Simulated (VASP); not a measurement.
# BePd (Pm-3m) in VASP: further runs

One crystal, BePd, is run at these levels: PBEsol; tasks: single point.

All numbers are computed with VASP 6.6.1; they aren't measurements. Logs are shortened: lines on timing, memory, paths and dates and some standing lists are left out, and cuts for length are marked.

### Step 1. The crystal as given

The structure is cubic, space group Pm-3m (No. 221). The conventional cell has a = 2.813 Å, b = 2.813 Å, c = 2.813 Å, α = 90.00°, β = 90.00°, γ = 90.00°. Be (site symmetry m-3m) has 8 Pd at 2.44 Å as nearest neighbours. Around Pd (site symmetry m-3m) lie 8 Be at 2.44 Å.

### Step 2. Single point, PBEsol

INCAR reads:

```
SYSTEM = BePd
  PREC = Accurate
  ENCUT = 520
  EDIFF = 1E-6
  ISMEAR = 1
  SIGMA = 0.15
  LREAL = .False.
  LASPH = .True.
  NELM = 80
  ALGO = Normal
  ISIF = 2
  LWAVE = .False.
  LCHARG = .False.
  GGA = PS
  NBANDS = 13
```

KPOINTS reads:

```
regular mesh
0
Gamma
  9 9 9
  0 0 0
```

POSCAR reads:

```
BePd
1.0
    2.8130000000      0.0000000000      0.0000000000
    0.0000000000      2.8130000000      0.0000000000
    0.0000000000      0.0000000000      2.8130000000
Be Pd
1 1
Direct
    0.0000000000      0.0000000000      0.0000000000
    0.5000000000      0.5000000000      0.5000000000
```

Potentials or basis: VASP PAW PBE potentials, release 64 (Be, Pd).

Launch:

```sh
$ cat potpaw_PBE.64/Be/POTCAR potpaw_PBE.64/Pd/POTCAR > POTCAR
$ mpirun -np 1 vasp_std > vasp.out
```

OUTCAR:

```text
SYSTEM = BePd
   PREC = Accurate
   ENCUT = 520
   EDIFF = 1E-6
   ISMEAR = 1
   LREAL = .False.
   LASPH = .True.
   NELM = 80
   ISIF = 2
   GGA = PS

 ion  position               nearest neighbor table
   1  0.000  0.000  0.000-   2 2.44   2 2.44   2 2.44   2 2.44   2 2.44   2 2.44   2 2.44   2 2.44

   2  0.500  0.500  0.500-   1 2.44   1 2.44   1 2.44   1 2.44   1 2.44   1 2.44   1 2.44   1 2.44

  LATTYP: Found a simple cubic cell.
 ALAT       =     2.8130000000

  Lattice vectors:

 A1 = (   2.8130000000,   0.0000000000,   0.0000000000)
 A2 = (   0.0000000000,   2.8130000000,   0.0000000000)
 A3 = (   0.0000000000,   0.0000000000,   2.8130000000)

Analysis of symmetry for initial positions (statically):
=====================================================================
 Subroutine PRICEL returns:
 Original cell was already a primitive cell.

 Routine SETGRP: Setting up the symmetry group for a
 simple cubic supercell.

 Subroutine GETGRP returns: Found 48 space group operations
 (whereof 48 operations were pure point group operations)
 out of a pool of 48 trial point group operations.

The static configuration has the point symmetry O_h .

Analysis of symmetry for dynamics (positions and initial velocities):
=====================================================================
 Subroutine PRICEL returns:
 Original cell was already a primitive cell.

 Routine SETGRP: Setting up the symmetry group for a
 simple cubic supercell.

 Subroutine GETGRP returns: Found 48 space group operations
 (whereof 48 operations were pure point group operations)
 out of a pool of 48 trial point group operations.

The dynamic configuration has the point symmetry O_h .

 Subroutine INISYM returns: Found 48 space group operations
 (whereof 48 operations are pure point group operations),
 and found     1 'primitive' translations

----------------------------------------------------------------------------------------

                                     Primitive cell

  volume of cell :      22.2592

  direct lattice vectors                    reciprocal lattice vectors
     2.813000000  0.000000000  0.000000000     0.355492357  0.000000000  0.000000000
     0.000000000  2.813000000  0.000000000     0.000000000  0.355492357  0.000000000
     0.000000000  0.000000000  2.813000000     0.000000000  0.000000000  0.355492357

  length of vectors
     2.813000000  2.813000000  2.813000000     0.355492357  0.355492357  0.355492357

  position of ions in fractional coordinates (direct lattice)
     0.000000000  0.000000000  0.000000000
     0.500000000  0.500000000  0.500000000

  ion indices of the primitive-cell ions
   primitive index   ion index
                 1           1
                 2           2

----------------------------------------------------------------------------------------

 KPOINTS: regular mesh

Automatic generation of k-mesh.
 Grid dimensions read from file:
 generate k-points for:    9    9    9

 Generating k-lattice:

  Cartesian coordinates                     Fractional coordinates (reciprocal lattice)
     0.039499151  0.000000000  0.000000000     0.111111111  0.000000000  0.000000000
     0.000000000  0.039499151  0.000000000     0.000000000  0.111111111  0.000000000
     0.000000000  0.000000000  0.039499151     0.000000000  0.000000000  0.111111111

  Length of vectors
     0.039499151  0.039499151  0.039499151

  Shift w.r.t. Gamma in fractional coordinates (k-lattice)
     0.000000000  0.000000000  0.000000000

 Subroutine IBZKPT returns following result:
 ===========================================

 Found     35 irreducible k-points:

 Following reciprocal coordinates:
            Coordinates               Weight
  0.000000  0.000000  0.000000      1.000000
  0.111111  0.000000  0.000000      6.000000
  0.222222  0.000000  0.000000      6.000000
  0.333333  0.000000  0.000000      6.000000
  0.444444  0.000000  0.000000      6.000000
  0.111111  0.111111  0.000000     12.000000
[... 16 lines left out ...]
  0.333333  0.333333  0.111111     24.000000
  0.444444  0.333333  0.111111     48.000000
 [... further k-points ...]
   k-points           NKPTS =     35   k-points in BZ     NKDIM =     35   number of bands    NBANDS=     13
   number of dos      NEDOS =    301   number of ions     NIONS =      2
   total plane-waves  NPLWV =  13824
   dimension x,y,z NGX =    24 NGY =   24 NGZ =   24
   dimension x,y,z NGXF=    48 NGYF=   48 NGZF=   48
   ions per type =               1   1
   NGX,Y,Z   is equivalent  to a cutoff of  14.18, 14.18, 14.18 a.u.
   NGXF,Y,Z  is equivalent  to a cutoff of  28.37, 28.37, 28.37 a.u.
 SYSTEM =  BePd
   PREC   = accura    normal or accurate (medium, high low for compatibility)
   ISTART =      0    job   : 0-new  1-cont  2-samecut
   ICHARG =      2    charge: 1-file 2-atom 10-const
   ISPIN  =      1    spin polarized calculation?
   LNONCOLLINEAR =      F non collinear calculations
   LSORBIT =      F    spin-orbit coupling
   LASPH  =      T    aspherical Exc in radial PAW
   ENCUT  =  520.0 eV  38.22 Ry    6.18 a.u.   5.23  5.23  5.23*2*pi/ulx,y,z
   NELM   =     80;   NELMIN=  2; NELMDL= -5     # of ELM steps
   EDIFF  = 0.1E-05   stopping-criterion for ELM
   LREAL  =      F    real-space projection
   EDIFFG = 0.1E-04   stopping-criterion for IOM
   NSW    =      0    number of steps for IOM
   IBRION =     -1    ionic relax: 0-MD 1-quasi-New 2-CG
   NFREE  =      0    steps in history (QN), initial steepest desc. (CG)
   ISIF   =      2    stress and relaxation
   ISYM   =      2    0-nonsym 1-usesym 2-fastsym
   POTIM  = 0.5000    time-step for ionic-motion
   TEBEG  =    0.0;   TEEND  =   0.0 temperature during run
   PSTRESS=    0.0 pullay stress
   NELECT =      12.0000    total number of electrons
   NUPDOWN=      -1.0000    fix difference up-down
   EMIN   =  10.00;   EMAX   =-10.00  energy-range for DOS
   EFERMI =   0.00;   METHOD = LEGACY
   ISMEAR =     1;   SIGMA  =   0.15  broadening in eV -4-tet -1-fermi 0-gaus
   EFERMI_NEDOS =   21; number of points for ismear=-14 and -15
   IALGO  =     38    algorithm
   IMIX   =      4    mixing-type and parameters
     AMIX     =   0.40;   BMIX     =  1.00
     AMIX_MAG =   1.60;   BMIX_MAG =  1.00
  volume/ion in A,a.u.               =      11.13        75.11
  Fermi-wavevector in a.u.,A,eV,Ry     =   1.332393  2.517857 24.154012  1.775270
  Thomas-Fermi vector in A             =   2.461331
   LORBIT       =      0    0 simple, 1 ext, 2 COOP (PROOUT), +10 PAW based schemes
   GGA     = PS    functional components
   LHFCALC =     F    Hartree Fock is set to
   AEXX    =    0.0000 exact exchange contribution
   IVDW    =     0    specifies the selected vdW correction
   LEPSILON=     F    determine dielectric tensor
   LRPA    =     F    only Hartree local field effects (RPA)
 non-spin polarized calculation
 Methfessel and Paxton  Order N= 1 SIGMA  =   0.15
  energy-cutoff  :      520.00
  volume of cell :       22.26
 maximum number of plane-waves:       619
 NGX is ok and might be reduce to    24
   NGX = 11   NGY = 11   NGZ = 11

 number of electron      12.0000003 magnetization

 Free energy of the ion-electron system (eV)
  ---------------------------------------------------
  ext. energy  EPLUGINS =         0.00000000
  ---------------------------------------------------
  free energy    TOTEN  =       -11.20273243 eV

  energy without entropy =      -11.20315041  energy(sigma->0) =      -11.20287176

 E-fermi :   9.8943     XC(G=0): -12.5041

 val. band max:        9.7073754548   @ k =   0.4444   0.3333   0.0000
 cond. band min:       9.9024985323   @ k =   0.4444   0.0000   0.0000
 fundamental gap:      0.1951230775
 Fermi energy:         9.8943110684

 k-point     1 :       0.0000    0.0000    0.0000
  band No.  band energies     occupation
      1       0.0971      2.00000
      2       4.1828      2.00000
      3       4.1828      2.00000
      4       7.4589      2.00000
      5       7.4589      2.00000
      6       7.4589      2.00000
      7      15.1678      0.00000
      8      15.1678      0.00000
      9      15.1678      0.00000
     10      24.0611      0.00000
     11      24.0611      0.00000
     12      26.5982      0.00000
     13      33.2726      0.00000

 k-point     2 :       0.1111    0.0000    0.0000
  band No.  band energies     occupation
      1       0.3327      2.00000
      2       4.2362      2.00000
      3       4.3045      2.00000
      4       7.2316      2.00000
      5       7.2316      2.00000
      6       7.4753      2.00000
      7      14.3054      0.00000
      8      15.6124      0.00000
      9      15.6124      0.00000
     10      23.6734      0.00000
     11      24.8158      0.00000
     12      26.8264      0.00000
     13      32.3819      0.00000

 k-point     3 :       0.2222    0.0000    0.0000
  band No.  band energies     occupation
      1       0.9843      2.00000
      2       4.3753      2.00000
      3       4.6178      2.00000
      4       6.7251      2.00000
      5       6.7251      2.00000
      6       7.5170      2.00000
      7      12.5583     -0.00000
      8      16.7695      0.00000
      9      16.7695      0.00000
     10      22.7636      0.00000
     11      25.3498      0.00000
     12      27.9430      0.00000
     13      29.5568      0.00000

 k-point     4 :       0.3333    0.0000    0.0000
  band No.  band energies     occupation
      1       1.8743      2.00000
      2       4.5405      2.00000
      3       4.9527      2.00000
      4       6.2330      2.00000
      5       6.2330      2.00000
      6       7.5650      2.00000
      7      10.9029     -0.00000
      8      18.3096      0.00000
      9      18.3096      0.00000
     10      21.8267      0.00000
     11      25.3311      0.00000
     12      26.8146      0.00000
     13      26.8146      0.00000

 k-point     5 :       0.4444    0.0000    0.0000
  band No.  band energies     occupation
      1       2.6269      2.00000
      2       4.6527      2.00000
      3       5.0859      2.00000
      4       5.9460      2.00000
      5       5.9460      2.00000
      6       7.5967      2.00000
      7       9.9025      0.90777
      8      19.7490      0.00000
      9      19.7490      0.00000
     10      21.2579      0.00000
     11      24.7786      0.00000
     12      24.7786      0.00000
     13      25.4590      0.00000
[... 257 lines left out ...]
 k-point    22 :       0.4444    0.2222    0.1111
  band No.  band energies     occupation
      1       3.5613      2.00000
      2       4.1953      2.00000
      3       5.3441      2.00000
      4       5.5384      2.00000
      5       6.9096      2.00000
      6       7.6520      2.00000
      7      10.1187     -0.05567
      8      17.0128      0.00000
      9      18.5288      0.00000
     10      19.7550      0.00000
     11      23.9458      0.00000
     12      25.2145      0.00000
     13      27.1064      0.00000

 k-point    23 :       0.3333    0.3333    0.1111
  band No.  band energies     occupation
      1       3.2275      2.00000
      2       4.4994      2.00000
      3       5.6525      2.00000
      4       5.8996      2.00000
      5       6.8036      2.00000
      6       7.0389      2.00000
      7      11.3062     -0.00000
      8      15.3852      0.00000
      9      18.1645      0.00000
     10      19.1638      0.00000
     11      24.7570      0.00000
     12      25.8578      0.00000
     13      27.8410      0.00000

 k-point    24 :       0.4444    0.3333    0.1111
  band No.  band energies     occupation
      1       3.3168      2.00000
      2       4.6230      2.00000
      3       5.5667      2.00000
      4       5.8609      2.00000
      5       6.9829      2.00000
      6       8.1541      2.00000
      7      10.1048     -0.06330
      8      15.9905      0.00000
      9      17.4733      0.00000
     10      18.3491      0.00000
     11      24.4114      0.00000
     12      24.9370      0.00000
     13      29.1130      0.00000

 [... further k-points ...]
[... 5 lines left out ...]
  --------------------------------------------------------------------------------------
  -------------------------------------------------------------------------------------
  Total       -0.4125535     -0.4125535     -0.4125535     -0.0000000     -0.0000000     -0.0000000
  in kB      -29.6948881    -29.6948881    -29.6948881     -0.0000000     -0.0000000     -0.0000000
  external PRESSURE =     -29.6948881 kB  Pullay stress =       0.0000000 kB

 VOLUME and BASIS-vectors are now :
 -----------------------------------------------------------------------------
  energy-cutoff  :      520.00
  volume of cell :       22.26
      direct lattice vectors                 reciprocal lattice vectors
     2.813000000  0.000000000  0.000000000     0.355492357  0.000000000  0.000000000
     0.000000000  2.813000000  0.000000000     0.000000000  0.355492357  0.000000000
     0.000000000  0.000000000  2.813000000     0.000000000  0.000000000  0.355492357

 POSITION                                       TOTAL-FORCE (eV/Angst)
 -----------------------------------------------------------------------------------
      0.00000      0.00000      0.00000         0.000000      0.000000      0.000000
      1.40650      1.40650      1.40650         0.000000      0.000000      0.000000
 -----------------------------------------------------------------------------------
    total drift:                                0.000000     -0.000000     -0.000000

  FREE ENERGIE OF THE ION-ELECTRON SYSTEM (eV)
  ---------------------------------------------------
  free  energy   TOTEN  =       -11.2027324318 eV

  energy  without entropy=      -11.2031504088  energy(sigma->0) =      -11.20287176
```

It took 12 s on 1 thread of Intel Xeon 6975P-C, shared host; peak memory 0.14 GiB.

What came out:

```
Free energy            : -11.2027 eV
Pressure               : -3.0 GPa
Band gap on the k mesh : none (metal or under the smearing width)
```

Caveat: the PAW data sets were made with another functional, which shifts forces and pressure a little.

(Continued in part 2 of 2.)
